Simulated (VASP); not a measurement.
# Sn: cell size against the level of theory, part 3 of 3

Aim: relax Sn at several levels and hold each cell against experiment. LASPH is on for some levels and off for others; the table marks which. The start is a cell from a database of measured crystal structures.

VASP 6.6.1, plane waves and PAW; the level of theory is named at each step.

Still holding for the runs below: The k-mesh is coarse for a metal.

So far. Step 3 (Relaxation with LDA): It ends at 33.96 Å³/atom, +0.5 % from the start, with 0.00 GPa left. The conventional cell has a = 6.477 Å. Step 4 (Relaxation with r2SCAN): It ends at 35.42 Å³/atom, +4.8 % from the start, with 0.02 GPa left. The conventional cell has a = 6.568 Å.

The database entry behind the starting cell differs from later determinations by our own check (about 0.3 % short, nanocrystals), so it need not match the best structure at ambient conditions.

**5. Relaxation with PBE + D3(BJ)**

This step: PBE with D3(BJ); plane waves and PAW (Sn_d) (VASP 6.6.1).

A dispersion term adds the long-range attraction that semilocal functionals lack. D3 with Becke-Johnson damping keeps a finite attraction at short range.

File INCAR:

```
SYSTEM = Sn
PREC = Accurate
ENCUT = 520
EDIFF = 1E-06
NELM = 100
ISMEAR = -1
SIGMA = 0.05
LREAL = .FALSE.
ALGO = Normal
GGA = PE
IVDW = 12
NBANDS = 20
LORBIT = 11
LWAVE = .FALSE.
LCHARG = .FALSE.
KPAR = 2
IBRION = 2
NSW = 60
ISIF = 3
EDIFFG = -0.01
```

File POSCAR:

```
Sn
1.0
    0.0000000000      3.2333428000      3.2333428000
    3.2333428000      0.0000000000      3.2333428000
    3.2333428000      3.2333428000      0.0000000000
Sn
2
Direct
    0.0000000000      0.0000000000      0.0000000000
    0.2500000000      0.2500000000      0.2500000000
```

File KPOINTS:

```
Automatic mesh
0
Gamma
6 6 6
0 0 0
```

PAW data sets: Sn_d (PBE family, release 64).

On the command line:

```bash
$ mpirun -np 2 vasp_std
```

Log:

```text
[... set-up lines as in an earlier step ...]
 entering main loop
       N       E                     dE             d eps       ncg     rms          rms(c)
[... 12 cycles as in an earlier step ...]
   1 F= -.82144307E+01 E0= -.82133600E+01  d E =-.821443E+01
[...]
N       E                     dE             d eps       ncg     rms          rms(c)
DAV:   1    -0.896214583464E+01   -0.13695E+01   -0.29964E+01   744   0.951E+01    0.601E+00
DAV:   2    -0.792910132834E+01    0.10330E+01   -0.16790E+00   812   0.209E+01    0.278E+00
DAV:   3    -0.766921675704E+01    0.25988E+00   -0.81278E-01   836   0.136E+01    0.364E-01
DAV:   4    -0.765765084232E+01    0.11566E-01   -0.42716E-02   828   0.260E+00    0.131E-01
DAV:   5    -0.765615901260E+01    0.14918E-02   -0.20548E-03   856   0.599E-01    0.507E-02
DAV:   6    -0.765603257876E+01    0.12643E-03   -0.32737E-04   652   0.200E-01    0.164E-02
DAV:   7    -0.765602982787E+01    0.27509E-05   -0.15093E-05   908   0.299E-02    0.687E-03
DAV:   8    -0.765603471911E+01   -0.48912E-05   -0.44331E-06   524   0.103E-02    0.397E-03
DAV:   9    -0.765603416330E+01    0.55581E-06   -0.73593E-07   544   0.123E-02
   2 F= -.82341371E+01 E0= -.82328573E+01  d E =-.197064E-01
 trial-energy change:   -0.019706  1 .order   -0.021418   -0.062338    0.019502
 step:   0.7374(harm=  0.7617)  dis= 0.00000  next Energy=    -8.236729 (dE=-0.223E-01)
[...]
N       E                     dE             d eps       ncg     rms          rms(c)
DAV:   1    -0.773912041255E+01   -0.83086E-01   -0.18931E+00   736   0.216E+01    0.162E+00
DAV:   2    -0.766520343991E+01    0.73917E-01   -0.12627E-01   808   0.575E+00    0.721E-01
DAV:   3    -0.764837206125E+01    0.16831E-01   -0.48247E-02   840   0.338E+00    0.105E-01
DAV:   4    -0.764758520711E+01    0.78685E-03   -0.20388E-03   704   0.535E-01    0.280E-02
DAV:   5    -0.764753733648E+01    0.47871E-04   -0.10664E-04   856   0.940E-02    0.126E-02
DAV:   6    -0.764753673624E+01    0.60024E-06   -0.13323E-05   660   0.419E-02    0.672E-03
DAV:   7    -0.764753817241E+01   -0.14362E-05   -0.10616E-06   556   0.720E-03    0.140E-03
DAV:   8    -0.764753861098E+01   -0.43857E-06   -0.41728E-07   488   0.468E-03
   3 F= -.82366507E+01 E0= -.82355108E+01  d E =-.222200E-01
[...]
reached required accuracy - stopping structural energy minimisation
```

Elapsed: 12 s, on 2 MPI ranks of Intel Xeon 6975P-C (Granite Rapids), shared host; peak memory 0.43 GiB.

OUTCAR, selected parts (step 5):

```text
 Edisp (eV)   -0.57810

 Edisp (eV)   -0.58911

  Total       0.00012     0.00012     0.00012     0.00000     0.00000     0.00000
  in kB       0.00274     0.00274     0.00274     0.00000     0.00000     0.00000
  external pressure =        0.00 kB  Pullay stress =        0.00 kB

 POSITION                                       TOTAL-FORCE (eV/Angst)
 -----------------------------------------------------------------------------------
      0.00000      0.00000      0.00000         0.000000      0.000000      0.000000
      1.64336      1.64336      1.64336        -0.000000     -0.000000     -0.000000
 -----------------------------------------------------------------------------------
    total drift:                                0.000000      0.000000      0.000000

  FREE ENERGIE OF THE ION-ELECTRON SYSTEM (eV)
  ---------------------------------------------------
  free  energy   TOTEN  =        -8.2366506868 eV

  energy  without entropy=       -8.2343708333  energy(sigma->0) =       -8.23551076

[... 2 parts as in an earlier step ...]

[... 2 further parts left out ...]
[key lines of the parts left out:]
E-fermi :   5.1591
```

Dispersion corrections of this kind ignore metallic screening and tend to overbind metals.

Step by step:

```csv
step,energy less that of the first step (eV),largest force (eV/Å),pressure (GPa),volume (Å³)
1,0.0000,0.0000,2.20,67.61
2,-0.0197,0.0000,-0.64,72.25
3,-0.0222,0.0000,0.00,71.01
```

```
conventional cell, symmetrised  before  after  change
                         a (Å)   6.467  6.573  +1.7 %
                         b (Å)   6.467  6.573  +1.7 %
                         c (Å)   6.467  6.573  +1.7 %
              volume (Å³/atom)   33.80  35.50  +5.0 %
```

Final coordinates:

```xyz
2
Lattice="0.0000 3.2867 3.2867 3.2867 0.0000 3.2867 3.2867 3.2867 0.0000" Properties=species:S:1:pos:R:3 pbc="T T T"
Sn    0.0000    0.0000    0.0000
Sn    1.6434    1.6434    1.6434
```

It ends at 35.50 Å³/atom, +5.0 % from the start, with 0.00 GPa left. The conventional cell has a = 6.573 Å. Against plain PBE, the dispersion term moves a by -1.2 %.

**6. The cells as a table**

This step: relaxed cells at several levels; plane waves and PAW (VASP 6.6.1).

Derived from the runs above.

Lengths are those of the conventional cell; cost is the wall time of each run, as given at its step, times its ranks, without the set-up around it; LASPH differs between rows, which moves results and costs too. Results by level, by row:

```csv
level,volume (Å³/atom),change from the start (%),a (Å),cost (core minutes),LASPH
PBE,36.85,9,6.655,0.38,off
LDA,33.96,0.5,6.477,0.28,off
r2SCAN,35.42,4.8,6.568,1.53,on
PBE + D3(BJ),35.5,5,6.573,0.387,off
```

**7. Results**

| Item | Value |
| --- | --- |
| volume, PBE | 36.85 Å³/atom |
| volume, LDA | 33.96 Å³/atom |
| volume, r2SCAN | 35.42 Å³/atom |
| volume, PBE + D3(BJ) | 35.50 Å³/atom |

For Sn the levels give volumes between 33.96 Å³/atom (LDA) and 36.85 Å³/atom (PBE), a spread of 8.5 %, while the cost of the finished runs spans a factor of 5.5. Within 1 % of experiment on every length: LDA. The nearest, LDA, is among the cheap ones. Thermal and zero-point expansion, often some tenths of a per cent in length, bear on this order: with the measured lengths lowered by an assumed 0.4 % the nearest is still LDA. The costs hold the number of ionic steps as well as the price of the functional. Adding D3(BJ) to PBE changes the volume by -3.7 % (a by -1.2 %). Pairwise corrections of the D and TS kind ignore the screening in a metal, so they may overbind here. Within 0.02 Å all end in space group Fd-3m; the runs can't lower the symmetry of the start. The k-sampling is coarse for a metal, so the Fermi level, pressures and the shape of the cell carry errors. LASPH is on for some levels and off for others, so differences between them are not the functional's alone. Each is a single relaxation on the plane waves of the start cell, so larger changes of volume carry a basis-set error that was not tested here.

Calculation against experiment:

| quantity | measured | PBE | LDA | r2SCAN | PBE + D3(BJ) |
| --- | --- | --- | --- | --- | --- |
| lattice constant a (Å) | 6.489 | 6.655 (+2.6 %) | 6.477 (-0.2 %) | 6.568 (+1.2 %) | 6.573 (+1.3 %) |

Measured values from arxiv:1909.12270 (2019).

**Verdict.** For the lattice constant a, of the levels listed nearest comes LDA (-0.2 %, good agreement) and farthest PBE (+2.6 %, a clear miss). The grades are ours: good and fair within 0.7 and 1.5 % for the lattice constant a. For lattice constants the calculation has a static lattice, without zero-point motion or thermal expansion.

[Lines on the potential files, build, host, timing and source positions are cut from VASP's logs without a mark.]

[Logs are printed without paths, hosts, clocks, repeated set-up lines and the standing remarks that a program may print on its own settings, such as how far it seeks lower states.]

[Hosts, paths, dates, database ids (printed as entryN), source tags and the programs' standing remarks are cut or masked in the printed files.]

[A measured line is paired with the nearest computed mode of its activity, which favours agreement.]

[In band tables of VASP the shares of atoms and orbitals are scaled to a sum of 1 inside the atoms' spheres.]
